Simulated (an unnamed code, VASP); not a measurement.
# Ca5Ga6O14 (Cmc2_1): VASP beside the unnamed code, part 2 of 2

Wanted: the spread between two codes on one cell, functional and k mesh. Of the first pair: The structure shown is the start of the unnamed-code relaxation below; VASP solves that cell, so the two are compared at the walk's first step.

VASP 6.6.1 and the unnamed code.

So far: The structure; the unnamed code: relaxation, r2SCAN.

**3. VASP: single point, r2SCAN, start cell, pair 1**

Level of this step: r2SCAN; plane waves and PAW (Ca_sv, Ga_d, O) (VASP).

The same cell, functional, mesh and smearing now go to VASP, with its own data sets.

Lines of VASP's logs that name or quote its potential files are left out.

Contents of INCAR:

```
SYSTEM = Ca5Ga6O14
PREC = Accurate
ENCUT = 580
EDIFF = 1E-06
NELM = 120
ISMEAR = -1
SIGMA = 0.01
LREAL = Auto
ALGO = Normal
METAGGA = R2SCAN
LASPH = .TRUE.
NBANDS = 248
LORBIT = 11
LWAVE = .FALSE.
LCHARG = .FALSE.
ISIF = 2
GGA_COMPAT = .FALSE.
EFERMI = MIDGAP
LMIXTAU = .TRUE.
KPAR = 8
```

Contents of POSCAR:

```
Ca5Ga6O14
1.0
    5.8148890000     -5.7026380000      0.0000000000
    5.8148890000      5.7026380000      0.0000000000
    0.0000000000      0.0000000000     10.5971230000
Ca Ga O
10 12 28
Direct
    0.9411379810      0.7417919941      0.7503179872
    0.0588620190      0.2582080059      0.2503180344
    0.7417919941      0.9411379810      0.2503180344
    0.2582080059      0.0588620190      0.7503179872
    0.9580359239      0.3279470072      0.7979569549
    0.0419640761      0.6720529928      0.2979570021
    0.3279470072      0.9580359239      0.2979570021
    0.6720529928      0.0419640761      0.7979569549
    0.5270100434      0.4729899566      0.7525119790
    0.4729899566      0.5270100434      0.2525120261
    0.2111790079      0.5021610060      0.9903380380
    0.7888209921      0.4978389940      0.4903379908
    0.4978389940      0.7888209921      0.9903380380
    0.5021610060      0.2111790079      0.4903379908
    0.2999219835      0.7000780165      0.5562439919
    0.7000780165      0.2999219835      0.0562440391
    0.0004369907      0.9995630093      0.5330790253
    0.9995630093      0.0004369907      0.0330789781
    0.1591739666      0.3522600436      0.5214470003
    0.8408260334      0.6477399564      0.0214469531
    0.3522600436      0.1591739666      0.0214469531
    0.6477399564      0.8408260334      0.5214470003
    0.7018559656      0.2981440344      0.8827660111
    0.2981440344      0.7018559656      0.3827659639
    0.5008219430      0.7485879769      0.6306709849
    0.4991780570      0.2514120231      0.1306710321
    0.7485879769      0.5008219430      0.1306710321
    0.2514120231      0.4991780570      0.6306709849
    0.9890240271      0.0109759729      0.8617820139
    0.0109759729      0.9890240271      0.3617819667
    0.4885780594      0.1899850223      0.6627679984
    0.5114219406      0.8100149777      0.1627680456
    0.1899850223      0.4885780594      0.1627680456
    0.8100149777      0.5114219406      0.6627679984
    0.8532330125      0.1467669875      0.1214529642
    0.1467669875      0.8532330125      0.6214530114
    0.8078530189      0.9393060412      0.6204809551
    0.1921469811      0.0606939588      0.1204810022
    0.9393060412      0.8078530189      0.1204810022
    0.0606939588      0.1921469811      0.6204809551
    0.2937660519      0.2365819908      0.4068070173
    0.7062339481      0.7634180092      0.9068069702
    0.2365819908      0.2937660519      0.9068069702
    0.7634180092      0.7062339481      0.4068070173
    0.9917609988      0.4348639978      0.4147589869
    0.0082390012      0.5651360022      0.9147590341
    0.4348639978      0.9917609988      0.9147590341
    0.5651360022      0.0082390012      0.4147589869
    0.6126120052      0.3873879948      0.4244700189
    0.3873879948      0.6126120052      0.9244699717
```

Contents of KPOINTS:

```
Automatic mesh
0
Gamma
4 4 3
0 0 0
```

The projector-augmented-wave data sets are Ca_sv, Ga_d and O (PBE family, release 64).

Started as:

```bash
> mpirun -np 8 vasp_std
```

Numbers of over 12 decimals in the logs are rounded to 6 here.

Output:

```text
[banner, memory and clock lines left out]
running    8 mpi-ranks, on    1 nodes
[...]
|                                                                             |
|           W    W    AA    RRRRR   N    N  II  N    N   GGGG   !!!           |
|           W    W   A  A   R    R  NN   N  II  NN   N  G    G  !!!           |
|           W    W  A    A  R    R  N N  N  II  N N  N  G       !!!           |
|           W WW W  AAAAAA  RRRRR   N  N N  II  N  N N  G  GGG   !            |
|           WW  WW  A    A  R   R   N   NN  II  N   NN  G    G                |
|           W    W  A    A  R    R  N    N  II  N    N   GGGG   !!!           |
|                                                                             |
|     For optimal performance we recommend to set                             |
|       NCORE = 2 up to number-of-cores-per-socket                            |
|     NCORE specifies how many cores store one orbital (NPAR=cpu/NCORE).      |
|     This setting can greatly improve the performance of VASP for DFT.       |
[...]
|               ----> ADVICE to this user running VASP <----                  |
|                                                                             |
|     You enforced a specific xc type in the INCAR file but a different       |
|     [... a line on the potential file left out ...]
|     I HOPE YOU KNOW WHAT YOU ARE DOING!                                     |
|                                                                             |

 LDA part: xc-table for (None), standard interpolation
 POSCAR, INCAR and KPOINTS ok, starting setup
[...]
entering main loop
       N       E                     dE             d eps       ncg     rms          rms(c)
DAV:   1     0.823094783396E+04    0.82309E+04   -0.18552E+05  7184   0.271E+03
DAV:   2     0.178138272210E+04   -0.64496E+04   -0.61273E+04  6944   0.861E+02
DAV:   3    -0.320608066159E+03   -0.21020E+04   -0.19955E+04  9064   0.343E+02
DAV:   4    -0.627294241236E+03   -0.30669E+03   -0.30375E+03  9672   0.134E+02
[...]
DAV:  21    -0.504268304500E+03   -0.36472E-03   -0.10460E-04  8360   0.334E-02    0.609E-03
DAV:  22    -0.504268359067E+03   -0.54567E-04   -0.24572E-05  9088   0.194E-02    0.270E-03
DAV:  23    -0.504268359823E+03   -0.75601E-06   -0.32207E-06  6024   0.775E-03
   1 F= -.50426836E+03 E0= -.50426836E+03  d E =0.000000E+00
```

OUTCAR, selected parts (step 3):

```text
  Total      -14.7821224    -14.8306712    -16.1040978      0.0000000      0.0000000      0.0000000
  in kB      -33.6986244    -33.8093004    -36.7123156      0.0000000      0.0000000      0.0000000
  external PRESSURE =     -34.7400801 kB  Pullay stress =       0.0000000 kB

 POSITION                                       TOTAL-FORCE (eV/Angst)
 -----------------------------------------------------------------------------------
      9.78605     -1.13680      7.95121         0.003617      0.040797      0.029807
      1.84373      1.13680      2.65265        -0.003617     -0.040797      0.029807
      9.78605      1.13680      2.65265         0.003617     -0.040797      0.029807
      1.84373     -1.13680      7.95121        -0.003617      0.040797      0.029807
      7.47785     -3.59317      8.45605         0.034157     -0.057634     -0.011540
      4.15193      3.59317      3.15749        -0.034157      0.057634     -0.011540
      7.47785      3.59317      3.15749         0.034157      0.057634     -0.011540
      4.15193     -3.59317      8.45605        -0.034157     -0.057634     -0.011540
      5.81489     -0.30806      7.97446         0.000000      0.027243     -0.014057
      5.81489      0.30806      2.67590         0.000000     -0.027243     -0.014057
      4.14799      1.65936     10.49473        -0.075998     -0.015914     -0.093365
      7.48178     -1.65936      5.19617         0.075998      0.015914     -0.093365
      7.48178      1.65936     10.49473         0.075998     -0.015914     -0.093365
      4.14799     -1.65936      5.19617        -0.075998      0.015914     -0.093365
[...]
-----------------------------------------------------------------------------------
    total drift:                                0.000005      0.001205     -0.017867

  FREE ENERGIE OF THE ION-ELECTRON SYSTEM (eV)
  ---------------------------------------------------
  free  energy   TOTEN  =      -504.2683598228 eV

  energy  without entropy=     -504.2683598228  energy(sigma->0) =     -504.26835982

[... 2 further parts left out ...]
```

The run ends at a pressure of -3.47 GPa, with forces up to 0.27 eV/Å.

**4. Differences**

Known differences besides the potentials themselves: VASP keeps PBE cores, the unnamed code makes them for the functional; the cutoff is 500 eV in the unnamed code and 580 eV in VASP (PREC = Accurate, projectors in real space); in our runs with r2SCAN, forces from VASP's data set Ca_sv part from the unnamed code's all-electron ones, so neither program is the reference here. Total energies have different zeros and are not compared.

Forces on 9 of the 50 atoms, those with the largest forces and the largest differences (eV/Å; atoms numbered as in POSCAR):

| atom | unnamed code x, y, z | VASP x, y, z |
| --- | --- | --- |
| O25 | 0.001, 0.081, -0.385 | -0.008, 0.053, -0.239 |
| O26 | -0.001, -0.081, -0.385 | 0.008, -0.053, -0.239 |
| O27 | 0.001, -0.081, -0.385 | -0.008, -0.053, -0.239 |
| O28 | -0.001, 0.081, -0.385 | 0.008, 0.053, -0.239 |
| O29 | 0.000, -0.013, 0.330 | 0.000, -0.001, 0.174 |
| O30 | 0.000, 0.013, 0.330 | 0.000, 0.001, 0.174 |
| O41 | 0.110, 0.052, 0.355 | 0.074, 0.026, 0.242 |
| O42 | -0.110, -0.052, 0.355 | -0.074, -0.026, 0.242 |
| O43 | 0.110, -0.052, 0.355 | 0.074, -0.026, 0.242 |

The forces differ by 47 meV/Å r.m.s., which is 42.0 % of the r.m.s. force of 0.111 eV/Å (both taken over all components).

**5. The unnamed code: relaxation, r2SCAN**

This run makes the geometry at which the two programs are then compared. The cell compared in this pair holds 677.91 Å³, against 702.81 Å³ for the pair before.

The structure compared here is the end of the unnamed-code relaxation.

This is the run of step 2 again, met here at its other cell.

**6. VASP: single point, r2SCAN, relaxed cell, pair 2**

The same cell, functional, mesh and smearing now go to VASP, with its own data sets.

INCAR: that of step 3 with these lines changed.

```diff
@@ -2,3 +2,3 @@
 PREC = Accurate
-ENCUT = 580
+ENCUT = 660
 EDIFF = 1E-06
```

Contents of POSCAR:

```
Ca5Ga6O14
1.0
    5.7451860511     -5.6339904856      0.0000000000
    5.7451860511      5.6339904856      0.0000000000
    0.0000000000      0.0000000000     10.4717441160
Ca Ga O
10 12 28
Direct
    0.9415500409      0.7411450210      0.7501269178
    0.0584499591      0.2588549790      0.2501269178
    0.7411450210      0.9415500409      0.2501269178
    0.2588549790      0.0584499591      0.7501269178
    0.9587204916      0.3265993109      0.7979906565
    0.0412795084      0.6734006891      0.2979906565
    0.3265993109      0.9587204916      0.2979906565
    0.6734006891      0.0412795084      0.7979906565
    0.5268322762      0.4731677238      0.7528059914
    0.4731677238      0.5268322762      0.2528059914
    0.2109821004      0.5016451812      0.9898489187
    0.7890178996      0.4983548188      0.4898489187
    0.4983548188      0.7890178996      0.9898489187
    0.5016451812      0.2109821004      0.4898489187
    0.3003633869      0.6996366131      0.5576098105
    0.6996366131      0.3003633869      0.0576098105
    0.0002885128      0.9997114872      0.5326270851
    0.9997114872      0.0002885128      0.0326270851
    0.1590735664      0.3530421218      0.5214797552
    0.8409264336      0.6469578782      0.0214797552
    0.3530421218      0.1590735664      0.0214797552
    0.6469578782      0.8409264336      0.5214797552
    0.7004746490      0.2995253510      0.8841511044
    0.2995253510      0.7004746490      0.3841511044
    0.5007970666      0.7498153489      0.6321504443
    0.4992029334      0.2501846511      0.1321504443
    0.7498153489      0.5007970666      0.1321504443
    0.2501846511      0.4992029334      0.6321504443
    0.9883473410      0.0116526590      0.8609388816
    0.0116526590      0.9883473410      0.3609388816
    0.4886286301      0.1898038629      0.6623409832
    0.5113713699      0.8101961371      0.1623409832
    0.1898038629      0.4886286301      0.1623409832
    0.8101961371      0.5113713699      0.6623409832
    0.8533992815      0.1466007185      0.1198525928
    0.1466007185      0.8533992815      0.6198525928
    0.8079345745      0.9395191378      0.6191424794
    0.1920654255      0.0604808622      0.1191424794
    0.9395191378      0.8079345745      0.1191424794
    0.0604808622      0.1920654255      0.6191424794
    0.2934992224      0.2375534675      0.4067448785
    0.7065007776      0.7624465325      0.9067448785
    0.2375534675      0.2934992224      0.9067448785
    0.7624465325      0.7065007776      0.4067448785
    0.9919122257      0.4358016981      0.4153682574
    0.0080877743      0.5641983019      0.9153682574
    0.4358016981      0.9919122257      0.9153682574
    0.5641983019      0.0080877743      0.4153682574
    0.6131029021      0.3868970979      0.4250259521
    0.3868970979      0.6131029021      0.9250259521
```

KPOINTS is that of step 3.

Started as:

```bash
> mpirun -np 8 vasp_std
```

Output:

```text
[banner, memory and clock lines left out]
running    8 mpi-ranks, on    1 nodes
[...]
[... a notice as in an earlier step ...]

 [... a notice as in an earlier step ...]

 LDA part: xc-table for (None), standard interpolation
 POSCAR, INCAR and KPOINTS ok, starting setup
[...]
entering main loop
       N       E                     dE             d eps       ncg     rms          rms(c)
DAV:   1     0.877373285848E+04    0.87737E+04   -0.19887E+05  7264   0.297E+03
DAV:   2     0.195712348535E+04   -0.68166E+04   -0.64418E+04  6944   0.941E+02
DAV:   3    -0.280249227040E+03   -0.22374E+04   -0.21241E+04  8992   0.370E+02
DAV:   4    -0.624002695084E+03   -0.34375E+03   -0.34020E+03  9560   0.145E+02
[...]
DAV:  24    -0.504528204383E+03   -0.91926E-05   -0.75803E-06  6584   0.137E-02    0.205E-03
DAV:  25    -0.504528209487E+03   -0.51041E-05   -0.27714E-06  5352   0.785E-03    0.129E-03
DAV:  26    -0.504528209719E+03   -0.23188E-06   -0.10048E-06  4264   0.550E-03
   1 F= -.50452821E+03 E0= -.50452821E+03  d E =0.000000E+00
```

From OUTCAR (step 6):

```text
  Total        4.8772243      4.2304688      5.8900715      0.0000000      0.0000000      0.0000000
  in kB       11.5269416      9.9983850     13.9207273      0.0000000      0.0000000      0.0000000
  external PRESSURE =      11.8153513 kB  Pullay stress =       0.0000000 kB

 POSITION                                       TOTAL-FORCE (eV/Angst)
 -----------------------------------------------------------------------------------
      9.66740     -1.12908      7.85514         0.010267      0.003189      0.011844
      1.82298      1.12908      2.61927        -0.010267     -0.003189      0.011844
      9.66740      1.12908      2.61927         0.010267     -0.003189      0.011844
      1.82298     -1.12908      7.85514        -0.010267      0.003189      0.011844
      7.38440     -3.56136      8.35635         0.009719     -0.046236     -0.004105
      4.10597      3.56136      3.12048        -0.009719      0.046236     -0.004105
      7.38440      3.56136      3.12048         0.009719      0.046236     -0.004105
      4.10597     -3.56136      8.35635        -0.009719     -0.046236     -0.004105
      5.74519     -0.30235      7.88319         0.000000      0.018686     -0.010700
      5.74519      0.30235      2.64732         0.000000     -0.018686     -0.010700
      4.09418      1.63759     10.36544        -0.001191      0.010417     -0.029958
      7.39620     -1.63759      5.12957         0.001191     -0.010417     -0.029958
      7.39620      1.63759     10.36544         0.001191      0.010417     -0.029958
      4.09418     -1.63759      5.12957        -0.001191     -0.010417     -0.029958
[...]
-----------------------------------------------------------------------------------
    total drift:                               -0.000001      0.000000     -0.019607

  FREE ENERGIE OF THE ION-ELECTRON SYSTEM (eV)
  ---------------------------------------------------
  free  energy   TOTEN  =      -504.5282097193 eV

  energy  without entropy=     -504.5282097193  energy(sigma->0) =     -504.52820972

[... 1 part as in an earlier step ...]

[... 1 further part left out ...]
```

The run ends at a pressure of 1.18 GPa, with forces up to 0.17 eV/Å.

**7. Side by side**

What differs besides the data sets and the points named for the pairs above, as far as they apply: the cutoff is 500 eV in the unnamed code and 660 eV in VASP (PREC = Accurate, projectors in real space). Total energies have different zeros and are not compared.

Both answers:

| quantity | unnamed code | VASP | difference |
| --- | --- | --- | --- |
| pressure (GPa) | 0.01 | 1.18 | -1.17 |
| gap on the k mesh (eV) | 3.838 | 3.812 | +0.025 |

Forces on 7 of the 50 atoms, those with the largest forces and the largest differences (eV/Å; atoms numbered as in POSCAR):

| atom | unnamed code x, y, z | VASP x, y, z |
| --- | --- | --- |
| O25 | 0.000, 0.000, 0.000 | -0.005, -0.028, 0.156 |
| O26 | 0.000, 0.000, 0.000 | 0.005, 0.028, 0.156 |
| O27 | 0.000, 0.000, 0.000 | -0.005, 0.028, 0.156 |
| O28 | 0.000, 0.000, 0.000 | 0.005, -0.028, 0.156 |
| O29 | 0.000, 0.002, 0.000 | 0.000, 0.017, -0.164 |
| O30 | 0.000, -0.002, 0.000 | 0.000, -0.017, -0.164 |
| O43 | 0.000, 0.000, 0.000 | -0.038, 0.027, -0.119 |

The forces differ by 50 meV/Å r.m.s., where the r.m.s. force is 0.001 eV/Å in the unnamed code and 0.050 eV/Å in VASP: the atoms lie near their places of rest in the unnamed code, so a percentage would say little (all taken over all components). A gap on the mesh is an upper bound, since the band edges may lie between its points.

**8. Outcome**

| Quantity | Value |
| --- | --- |
| r.m.s. force difference (single point, r2SCAN, start cell, pair 1) | 47 meV/Å |
| r.m.s. force difference (single point, r2SCAN, relaxed cell, pair 2) | 50 meV/Å |
| difference in pressure (single point, r2SCAN, relaxed cell, pair 2) | -1.2 GPa |

**Reading.** The r.m.s. force difference is 50 meV/Å (single point, r2SCAN, relaxed cell, pair 2), beyond the 12 meV/Å picked in this series as the mark of a large difference. What causes the difference of the single point, r2SCAN, start cell, pair 1 pair stays open here. By the marks of this series, far apart in the single point, r2SCAN, relaxed cell, pair 2 pair: the r.m.s. force difference, 50 meV/Å and the difference in pressure, -1.2 GPa. What causes the difference of the single point, r2SCAN, relaxed cell, pair 2 pair stays open here. Such differences can come from data sets, numerical settings and the points named under the comparisons, not from the functional's error against experiment.

[Lines on the potential files, build, host, timing and source positions are cut from VASP's logs without a mark.]

[Logs are printed without paths, hosts, clocks, repeated set-up lines and the standing remarks that a program may print on its own settings, such as how far it seeks lower states.]

[Hosts, paths, dates, database ids (printed as entryN), source tags and the programs' standing remarks are cut or masked in the printed files.]

[VASP runs that did not converge can be left out without a line of their own.]
